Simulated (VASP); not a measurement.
# YOs (P6_3/mmc) in VASP: single point with PBE

Aim: the single point of YOs with PBE.

All numbers are computed with VASP 6.6.1; they aren't measurements. Logs are shortened: lines on timing, memory, paths and dates and some standing lists are left out, and cuts for length are marked.

## (1) The cell of the first run

It takes space group P6_3/mmc (No. 194, hexagonal). Conventional cell: a = 4.735 Å, b = 4.735 Å, c = 4.892 Å, α = 90.00°, β = 90.00°, γ = 120.00°. Y (site symmetry -6m2) has 6 Os at 2.99 Å and 6 Y at 3.67 Å within 3.9 Å. Within 3.2 Å of Os (site symmetry -3m) lie 2 Os at 2.45 Å and 6 Y at 2.99 Å.

## (2) Single point, PBE

File POSCAR:

```
YOs
1.0
    4.7352065829      0.0000000000      0.0000000000
   -2.3676032915      4.1008091930      0.0000000000
    0.0000000000      0.0000000000      4.8919591188
Y Os
2 2
Direct
    0.3333333333      0.6666666667      0.2500000000
    0.6666666667      0.3333333333      0.7500000000
    0.0000000000      0.0000000000      0.0000000000
    0.0000000000      0.0000000000      0.5000000000
```

File INCAR.step1:

```
SYSTEM = YOs
  ALGO = Normal
  EDIFF = 1E-6
  ENCUT = 520
  GGA = PE
  ISIF = 2
  ISMEAR = 0
  LASPH = .True.
  LCHARG = .True.
  LMAXMIX = 4
  LREAL = .False.
  LWAVE = .False.
  NBANDS = 27
  NELM = 100
  PREC = Accurate
  SIGMA = 0.1
```

File KPOINTS.step1:

```
k-points
0
Gamma
  12 12 8
  0 0 0
```

File INCAR.step2:

```
SYSTEM = YOs
  ALGO = Normal
  EDIFF = 1E-6
  ENCUT = 520
  GGA = PE
  ICHARG = 11
  ISIF = 2
  ISMEAR = -5
  LASPH = .True.
  LCHARG = .False.
  LMAXMIX = 4
  LORBIT = 11
  LREAL = .False.
  LWAVE = .False.
  NEDOS = 2001
  NELM = 100
  PREC = Accurate
  SIGMA = 0.1
```

File KPOINTS.step2:

```
k-points
0
Gamma
  18 18 12
  0 0 0
```

Potentials or basis: VASP PAW PBE potentials, release 64 (Y_sv, Os).

Launch:

```console
$ cat potpaw_PBE.64/Y_sv/POTCAR potpaw_PBE.64/Os/POTCAR > POTCAR
$ cp INCAR.step1 INCAR
$ cp KPOINTS.step1 KPOINTS
$ mpirun -np 1 vasp_std > vasp.out
$ cp INCAR.step2 INCAR
$ cp KPOINTS.step2 KPOINTS
$ mpirun -np 1 vasp_std > vasp.out
```

OUTCAR:

```text
SYSTEM = YOs
   EDIFF = 1E-6
   ENCUT = 520
   GGA = PE
   ICHARG = 11
   ISIF = 2
   ISMEAR = -5
   LASPH = .True.
   LORBIT = 11
   LREAL = .False.
   NELM = 100
   PREC = Accurate

 ion  position               nearest neighbor table
   1  0.333  0.667  0.250-   3 2.99   4 2.99   3 2.99   4 2.99   3 2.99   4 2.99   2 3.67   2 3.67
                             2 3.67   2 3.67   2 3.67   2 3.67
   2  0.667  0.333  0.750-   3 2.99   4 2.99   3 2.99   4 2.99   3 2.99   4 2.99   1 3.67   1 3.67
                             1 3.67   1 3.67   1 3.67   1 3.67
   3  0.000  0.000  0.000-   4 2.45   4 2.45   1 2.99   2 2.99   2 2.99   1 2.99   2 2.99   1 2.99

   4  0.000  0.000  0.500-   3 2.45   3 2.45   1 2.99   2 2.99   2 2.99   1 2.99   2 2.99   1 2.99

  LATTYP: Found a hexagonal cell.
 ALAT       =     4.7352065829
 C/A-ratio  =     1.0331036319

  Lattice vectors:

 A1 = (   4.7352065829,   0.0000000000,   0.0000000000)
 A2 = (  -2.3676032915,   4.1008091930,   0.0000000000)
 A3 = (   0.0000000000,   0.0000000000,   4.8919591188)

Analysis of symmetry for initial positions (statically):
=====================================================================
 Subroutine PRICEL returns:
 Original cell was already a primitive cell.

 Routine SETGRP: Setting up the symmetry group for a
 hexagonal supercell.

 Subroutine GETGRP returns: Found 24 space group operations
 (whereof 12 operations were pure point group operations)
 out of a pool of 24 trial point group operations.

The static configuration has the point symmetry D_3d.
 The point group associated with its full space group is D_6h.

Analysis of symmetry for dynamics (positions and initial velocities):
=====================================================================
 Subroutine PRICEL returns:
 Original cell was already a primitive cell.

 Routine SETGRP: Setting up the symmetry group for a
 hexagonal supercell.

 Subroutine GETGRP returns: Found 24 space group operations
 (whereof 12 operations were pure point group operations)
 out of a pool of 24 trial point group operations.

The dynamic configuration has the point symmetry D_3d.
 The point group associated with its full space group is D_6h.

 Subroutine INISYM returns: Found 24 space group operations
[... 109 lines left out ...]
   ISIF   =      2    stress and relaxation
   ISYM   =      2    0-nonsym 1-usesym 2-fastsym
   POTIM  = 0.5000    time-step for ionic-motion
   TEBEG  =    0.0;   TEEND  =   0.0 temperature during run
   PSTRESS=    0.0 pullay stress
   NELECT =      38.0000    total number of electrons
   NUPDOWN=      -1.0000    fix difference up-down
   EMIN   =  10.00;   EMAX   =-10.00  energy-range for DOS
   EFERMI =   0.00;   METHOD = LEGACY
   ISMEAR =    -5;   SIGMA  =   0.10  broadening in eV -4-tet -1-fermi 0-gaus
   EFERMI_NEDOS =   21; number of points for ismear=-14 and -15
   IALGO  =     38    algorithm
   IMIX   =      4    mixing-type and parameters
     AMIX     =   0.40;   BMIX     =  1.00
     AMIX_MAG =   1.60;   BMIX_MAG =  1.00
  volume/ion in A,a.u.               =      23.75       160.26
  Fermi-wavevector in a.u.,A,eV,Ry     =   1.206254  2.279490 19.797154  1.455050
  Thomas-Fermi vector in A             =   2.341927
   LORBIT       =     11    0 simple, 1 ext, 2 COOP (PROOUT), +10 PAW based schemes
   GGA     = PE    functional components
   LHFCALC =     F    Hartree Fock is set to
   AEXX    =    0.0000 exact exchange contribution
   IVDW    =     0    specifies the selected vdW correction
   LEPSILON=     F    determine dielectric tensor
   LRPA    =     F    only Hartree local field effects (RPA)
 non-spin polarized calculation
 Fermi weights with tetrahedron method with Bloechl corrections
  energy-cutoff  :      520.00
  volume of cell :       94.99
 maximum number of plane-waves:      2580
 NGX is ok and might be reduce to    36

 number of electron      38.0000000 magnetization

 Free energy of the ion-electron system (eV)
  ---------------------------------------------------
  ext. energy  EPLUGINS =         0.00000000
  ---------------------------------------------------
  free energy    TOTEN  =       -36.15581171 eV

  energy without entropy =      -36.15581171  energy(sigma->0) =      -36.15581171

 E-fermi :   4.2217     XC(G=0): -10.7090

 val. band max:        4.2412516607   @ k =   0.1667   0.0556   0.1667
 cond. band min:       4.1127690026   @ k =   0.3333   0.3333   0.0000
 fundamental gap:     -0.1284826581
 Fermi energy:         4.2216763050

 k-point     1 :       0.0000    0.0000    0.0000
  band No.  band energies     occupation
      1     -37.9958      2.00000
      2     -37.9450      2.00000
      3     -18.2117      2.00000
      4     -18.0530      2.00000
      5     -18.0530      2.00000
      6     -17.9164      2.00000
[... 613 lines left out ...]
     22       6.1014      0.00000
     23       6.3228      0.00000

 [... further k-points ...]

------------------------ aborting loop because EDIFF is reached ----------------------------------------

  FORCE on cell =-STRESS in cart. coord.  units (eV):
  Direction    XX          YY          ZZ          XY          YZ          ZX
  --------------------------------------------------------------------------------------
  -------------------------------------------------------------------------------------
  Total       -0.8023844     -0.8023844     -0.6147818      0.0000000      0.0000000      0.0000000
  in kB      -13.5332385    -13.5332385    -10.3690809      0.0000000      0.0000000      0.0000000
  external PRESSURE =     -12.4785193 kB  Pullay stress =       0.0000000 kB

 VOLUME and BASIS-vectors are now :
 -----------------------------------------------------------------------------
  energy-cutoff  :      520.00
  volume of cell :       94.99
      direct lattice vectors                 reciprocal lattice vectors
     4.735206583  0.000000000  0.000000000     0.211184028  0.121927155  0.000000000
    -2.367603292  4.100809193  0.000000000     0.000000000  0.243854311  0.000000000
     0.000000000  0.000000000  4.891959119     0.000000000  0.000000000  0.204417080

 POSITION                                       TOTAL-FORCE (eV/Angst)
 -----------------------------------------------------------------------------------
     -0.00000      2.73387      1.22299         0.000000      0.000000      0.000000
      2.36760      1.36694      3.66897        -0.000000      0.000000      0.000000
      0.00000      0.00000      0.00000         0.000000     -0.000000      0.000000
      0.00000      0.00000      2.44598         0.000000     -0.000000      0.000000
 -----------------------------------------------------------------------------------
    total drift:                               -0.000000      0.000000     -0.000000

  FREE ENERGIE OF THE ION-ELECTRON SYSTEM (eV)
  ---------------------------------------------------
  free  energy   TOTEN  =       -36.1558117085 eV

  energy  without entropy=      -36.1558117085  energy(sigma->0) =      -36.15581171

 total charge

# of ion       s       p       d       f       tot
--------------------------------------------------
    1        2.245   6.356   0.983   0.046   9.631
    2        2.245   6.356   0.983   0.046   9.631
    3        0.781   0.427   6.139   0.000   7.346
    4        0.781   0.427   6.139   0.000   7.346
--------------------------------------------------
tot          6.052  13.565  14.245   0.092  33.954
```

OUTCAR.step1:

```text
SYSTEM = YOs
   EDIFF = 1E-6
   ENCUT = 520
   GGA = PE
   ISIF = 2
   ISMEAR = 0
[... 955 lines left out ...]
     -0.00000      2.73387      1.22299        -0.000000      0.000000      0.000000
      2.36760      1.36694      3.66897         0.000000      0.000000      0.000000
      0.00000      0.00000      0.00000         0.000000      0.000000      0.000000
      0.00000      0.00000      2.44598         0.000000      0.000000      0.000000
 -----------------------------------------------------------------------------------
    total drift:                               -0.000000      0.000000     -0.000000

  FREE ENERGIE OF THE ION-ELECTRON SYSTEM (eV)
  ---------------------------------------------------
  free  energy   TOTEN  =       -36.1577067715 eV

  energy  without entropy=      -36.1501938890  energy(sigma->0) =      -36.15395033
```

Run time: 3.9 min. Hardware: 1 thread of Intel Xeon 6975P-C (Granite Rapids), shared host; peak memory 0.65 GiB.

Results:

```
Valence electrons inside the program's atomic spheres : Y 9.63; Os 7.35
```

Caveat: spin-orbit coupling is left out, which moves the levels of the heavy elements.
